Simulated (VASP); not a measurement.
# Cs2CrF6 (Fm-3m) in VASP: single point with r2SCAN

Aim: the single point of Cs2CrF6 with r2SCAN.

All numbers are computed with VASP 6.6.1; they aren't measurements. Logs are shortened: lines on timing, memory, paths and dates and some standing lists are left out, and cuts for length are marked.

### Step 1. The cell of the first run

The structure is cubic, space group Fm-3m (No. 225). The conventional cell has a = 9.032 Å, b = 9.032 Å, c = 9.032 Å, α = 90.00°, β = 90.00°, γ = 90.00°. F (site symmetry 4mm) has 1 Cr at 1.73 Å within 2.3 Å. Within 2.3 Å of Cr (site symmetry m-3m) lie 6 F at 1.73 Å. Within 4.3 Å of Cs (site symmetry -43m) lie 12 F at 3.24 Å and 4 Cr at 3.91 Å.

### Step 2. Single point, r2SCAN

Contents of POSCAR:

```
Cs2CrF6
1.0
    0.0000000000      4.5157818000      4.5157818000
    4.5157818000      0.0000000000      4.5157818000
    4.5157818000      4.5157818000      0.0000000000
F Cr Cs
6 1 2
Direct
    0.8080000000      0.1920000000      0.1920000000
    0.1920000000      0.8080000000      0.1920000000
    0.1920000000      0.8080000000      0.8080000000
    0.8080000000      0.1920000000      0.8080000000
    0.1920000000      0.1920000000      0.8080000000
    0.8080000000      0.8080000000      0.1920000000
    0.0000000000      0.0000000000      0.0000000000
    0.2500000000      0.2500000000      0.2500000000
    0.7500000000      0.7500000000      0.7500000000
```

Contents of INCAR.step1:

```
  PREC = Accurate
  ENCUT = 520
  ISMEAR = -1
  SIGMA = 0.1
  LREAL = False
  LASPH = True
  NELM = 60
  NBANDS = 46
  GGA = PE
  ALGO = Normal
  EDIFF = 1E-4
  LWAVE = True
  LCHARG = False
```

Contents of INCAR.step2:

```
  PREC = Accurate
  ENCUT = 520
  EDIFF = 1E-6
  ISMEAR = -1
  SIGMA = 0.1
  LREAL = False
  LASPH = True
  NELM = 60
  ALGO = Normal
  ISIF = 2
  LWAVE = False
  LCHARG = True
  METAGGA = R2SCAN
  LMIXTAU = True
  LELF = True
  LVHAR = True
  NBANDS = 46
  ISTART = 1
```

Contents of KPOINTS:

```
regular mesh
0
Gamma
  5 5 5
```

Potentials or basis: VASP PAW PBE potentials, release 64 (F, Cr_pv, Cs_sv).

Command:

```bash
> cat potpaw_PBE.64/F/POTCAR potpaw_PBE.64/Cr_pv/POTCAR potpaw_PBE.64/Cs_sv/POTCAR > POTCAR
> cp INCAR.step1 INCAR
> mpirun -np 1 vasp_std > vasp.out
> cp INCAR.step2 INCAR
> mpirun -np 1 vasp_std > vasp.out
```

OUTCAR:

```text
PREC = Accurate
   ENCUT = 520
   EDIFF = 1E-6
   ISMEAR = -1
   LREAL = False
   LASPH = True
   NELM = 60
   ISIF = 2
   METAGGA = R2SCAN
   ISTART = 1

 ion  position               nearest neighbor table
   1  0.808  0.192  0.192-   7 1.73
   2  0.192  0.808  0.192-   7 1.73
   3  0.192  0.808  0.808-   7 1.73
   4  0.808  0.192  0.808-   7 1.73
   5  0.192  0.192  0.808-   7 1.73
   6  0.808  0.808  0.192-   7 1.73
   7  0.000  0.000  0.000-   1 1.73   2 1.73   3 1.73   4 1.73   5 1.73   6 1.73
   8  0.250  0.250  0.250-
   9  0.750  0.750  0.750-

  LATTYP: Found a face centered cubic cell.
 ALAT       =     9.0315636000

  Lattice vectors:

 A1 = (   0.0000000000,   4.5157818000,   4.5157818000)
 A2 = (   4.5157818000,   0.0000000000,   4.5157818000)
 A3 = (   4.5157818000,   4.5157818000,   0.0000000000)

Analysis of symmetry for initial positions (statically):
=====================================================================
 Subroutine PRICEL returns:
 Original cell was already a primitive cell.

 Routine SETGRP: Setting up the symmetry group for a
 face centered cubic supercell.

 Subroutine GETGRP returns: Found 48 space group operations
 (whereof 48 operations were pure point group operations)
 out of a pool of 48 trial point group operations.

The static configuration has the point symmetry O_h .

Analysis of symmetry for dynamics (positions and initial velocities):
=====================================================================
 Subroutine PRICEL returns:
 Original cell was already a primitive cell.

 Routine SETGRP: Setting up the symmetry group for a
 face centered cubic supercell.

 Subroutine GETGRP returns: Found 48 space group operations
 (whereof 48 operations were pure point group operations)
 out of a pool of 48 trial point group operations.

The dynamic configuration has the point symmetry O_h .

 Subroutine INISYM returns: Found 48 space group operations
 (whereof 48 operations are pure point group operations),
 and found     1 'primitive' translations

----------------------------------------------------------------------------------------

                                     Primitive cell

  volume of cell :     184.1742

  direct lattice vectors                    reciprocal lattice vectors
     0.000000000  4.515781800  4.515781800    -0.110722799  0.110722799  0.110722799
     4.515781800  0.000000000  4.515781800     0.110722799 -0.110722799  0.110722799
     4.515781800  4.515781800  0.000000000     0.110722799  0.110722799 -0.110722799

[... 89 lines left out ...]
   ISYM   =      2    0-nonsym 1-usesym 2-fastsym
   POTIM  = 0.5000    time-step for ionic-motion
   TEBEG  =    0.0;   TEEND  =   0.0 temperature during run
   PSTRESS=    0.0 pullay stress
   NELECT =      72.0000    total number of electrons
   NUPDOWN=      -1.0000    fix difference up-down
   EMIN   =  10.00;   EMAX   =-10.00  energy-range for DOS
   EFERMI =   0.00;   METHOD = LEGACY
   ISMEAR =    -1;   SIGMA  =   0.10  broadening in eV -4-tet -1-fermi 0-gaus
   EFERMI_NEDOS =   21; number of points for ismear=-14 and -15
   IALGO  =     38    algorithm
   IMIX   =      4    mixing-type and parameters
     AMIX     =   0.40;   BMIX     =  1.00
     AMIX_MAG =   1.60;   BMIX_MAG =  1.00
  volume/ion in A,a.u.               =      20.46       138.10
  Fermi-wavevector in a.u.,A,eV,Ry     =   1.197042  2.262081 19.495917  1.432910
  Thomas-Fermi vector in A             =   2.332967
   LORBIT       =      0    0 simple, 1 ext, 2 COOP (PROOUT), +10 PAW based schemes
   METAGGA = R2SCAN    functional components
   LHFCALC =     F    Hartree Fock is set to
   AEXX    =    0.0000 exact exchange contribution
   IVDW    =     0    specifies the selected vdW correction
   LEPSILON=     F    determine dielectric tensor
   LRPA    =     F    only Hartree local field effects (RPA)
 non-spin polarized calculation
  energy-cutoff  :      520.00
  volume of cell :      184.17
 maximum number of plane-waves:      4974
   NGX = 23   NGY = 23   NGZ = 23

 number of electron      71.9999971 magnetization

 Free energy of the ion-electron system (eV)
  ---------------------------------------------------
  ext. energy  EPLUGINS =         0.00000000
  ---------------------------------------------------
  free energy    TOTEN  =      -108.57693050 eV

  energy without entropy =     -108.19888856  energy(sigma->0) =     -108.38790953

 E-fermi :   1.2668     XC(G=0):  -8.5949

 val. band max:       -3.2740246912   @ k =   0.0000   0.0000   0.0000
 cond. band min:       1.2703444591   @ k =   0.4000   0.4000   0.0000
 fundamental gap:      4.5443691503
 Fermi energy:         1.2667589145

 k-point     1 :       0.0000    0.0000    0.0000
  band No.  band energies     occupation
      1     -45.5312      2.00000
      2     -45.5312      2.00000
      3     -45.5312      2.00000
      4     -24.9992      2.00000
      5     -24.3550      2.00000
      6     -24.3550      2.00000
[... 479 lines left out ...]
     45       7.2344      0.00000
     46       7.8059      0.00000

------------------------ aborting loop because EDIFF is reached ----------------------------------------

  FORCE on cell =-STRESS in cart. coord.  units (eV):
  Direction    XX          YY          ZZ          XY          YZ          ZX
  --------------------------------------------------------------------------------------
  -------------------------------------------------------------------------------------
  Total       10.0208943     10.0208943     10.0208943     -0.0000000     -0.0000000      0.0000000
  in kB       87.1742503     87.1742503     87.1742503     -0.0000000     -0.0000000      0.0000000
  external PRESSURE =      87.1742503 kB  Pullay stress =       0.0000000 kB

 VOLUME and BASIS-vectors are now :
 -----------------------------------------------------------------------------
  energy-cutoff  :      520.00
  volume of cell :      184.17
      direct lattice vectors                 reciprocal lattice vectors
     0.000000000  4.515781800  4.515781800    -0.110722799  0.110722799  0.110722799
     4.515781800  0.000000000  4.515781800     0.110722799 -0.110722799  0.110722799
     4.515781800  4.515781800  0.000000000     0.110722799  0.110722799 -0.110722799

 POSITION                                       TOTAL-FORCE (eV/Angst)
 -----------------------------------------------------------------------------------
      1.73406      4.51578      4.51578         3.232171     -0.000000      0.000000
      4.51578      1.73406      4.51578        -0.000000      3.232171      0.000000
      7.29750      4.51578      4.51578        -3.232171     -0.000000      0.000000
      4.51578      7.29750      4.51578        -0.000000     -3.232171      0.000000
      4.51578      4.51578      1.73406        -0.000000     -0.000000      3.232171
      4.51578      4.51578      7.29750        -0.000000     -0.000000     -3.232171
      0.00000      0.00000      0.00000        -0.000000     -0.000000      0.000000
      2.25789      2.25789      2.25789         0.000000      0.000000      0.000000
      6.77367      6.77367      6.77367        -0.000000     -0.000000     -0.000000
 -----------------------------------------------------------------------------------
    total drift:                                0.000000      0.000000      0.000000

  FREE ENERGIE OF THE ION-ELECTRON SYSTEM (eV)
  ---------------------------------------------------
  free  energy   TOTEN  =      -108.5769304978 eV

  energy  without entropy=     -108.1988885553  energy(sigma->0) =     -108.38790953
```

OUTCAR.step1:

```text
PREC = Accurate
   ENCUT = 520
   ISMEAR = -1
   LREAL = False
   LASPH = True
   NELM = 60
[... 719 lines left out ...]
      0.00000      0.00000      0.00000         0.000000      0.000000     -0.000000
      2.25789      2.25789      2.25789         0.000000      0.000000     -0.000000
      6.77367      6.77367      6.77367         0.000000     -0.000000     -0.000000
 -----------------------------------------------------------------------------------
    total drift:                                0.000000      0.000000      0.000000

  FREE ENERGIE OF THE ION-ELECTRON SYSTEM (eV)
  ---------------------------------------------------
  free  energy   TOTEN  =       -45.1505397174 eV

  energy  without entropy=      -44.7734838709  energy(sigma->0) =      -44.96201179
```

OSZICAR.step1:

```text
N       E                     dE             d eps       ncg     rms          rms(c)
DAV:   1     0.677850668597E+03    0.67785E+03   -0.37866E+04   992   0.146E+03
DAV:   2    -0.256164386594E+00   -0.67811E+03   -0.66271E+03  1232   0.366E+02
DAV:   3    -0.535480646802E+02   -0.53292E+02   -0.53082E+02  1016   0.114E+02
DAV:   4    -0.543043769725E+02   -0.75631E+00   -0.75497E+00  1122   0.146E+01
DAV:   5    -0.543183089690E+02   -0.13932E-01   -0.13929E-01  1178   0.192E+00    0.419E+01
DAV:   6    -0.462517030142E+02    0.80666E+01   -0.40371E+01  1084   0.594E+01    0.135E+01
DAV:   7    -0.457608820132E+02    0.49082E+00   -0.10897E+01  1064   0.405E+01    0.172E+01
DAV:   8    -0.451487731792E+02    0.61211E+00   -0.13836E+00  1064   0.118E+01    0.324E+00
DAV:   9    -0.451491095154E+02   -0.33634E-03   -0.15299E-01  1104   0.237E+00    0.817E-01
DAV:  10    -0.451508493078E+02   -0.17398E-02   -0.33442E-02   988   0.141E+00    0.314E-01
DAV:  11    -0.451502806593E+02    0.56865E-03   -0.39887E-03  1128   0.560E-01    0.132E-01
DAV:  12    -0.451506148070E+02   -0.33415E-03   -0.83725E-04  1036   0.243E-01    0.127E-01
DAV:  13    -0.451505397174E+02    0.75090E-04   -0.17484E-04   806   0.152E-01
   1 F= -.45150540E+02 E0= -.44962012E+02  d E =-.377056E+00
```

Run time: 12 min. Hardware: 1 thread of Oxide Virtual Turin-like, shared host; peak memory 0.37 GiB.

Results:

```
Free energy            : -108.5769 eV
Pressure               : 8.7 GPa
Largest force          : 3.232 eV/Å
Band gap on the k mesh : zero (bands 36 and 37 overlap by 0.03 eV)
```

Forces on the atoms (eV/Å):
```
F    3.232  0.000  0.000
F    0.000  3.232  0.000
F   -3.232  0.000  0.000
F    0.000 -3.232  0.000
F    0.000  0.000  3.232
F    0.000  0.000 -3.232
Cr   0.000  0.000  0.000
Cs   0.000  0.000  0.000
Cs   0.000  0.000  0.000
```

Levels at points of the mesh, in eV from the Fermi level:
| k point | band 31 | band 32 | band 33 | band 34 | band 35 | band 36 | band 37 | band 38 | band 39 | band 40 |
| --- | --- | --- | --- | --- | --- | --- | --- | --- | --- | --- |
| (0.00, 0.00, 0.00) | -5.02 | -5.02 | -4.54 | -4.54 | -4.54 | 0.09 | 0.09 | 0.09 | 1.13 | 3.50 |

Caveat: the cell stands under pressure; the PAW data sets were made with another functional, which shifts forces and pressure a little; spin-orbit coupling is left out, which moves the levels of the heavy elements; the run has no spin polarisation; semilocal functionals often make such compounds metallic where correlation or magnetic order opens a gap, which also shifts bond lengths. With open d or f shells a metallic result of r2SCAN can be an artefact of self-interaction; +U or a hybrid may open a gap.

The gap in the log of VASP goes by the Fermi energy; the results here count the filled bands.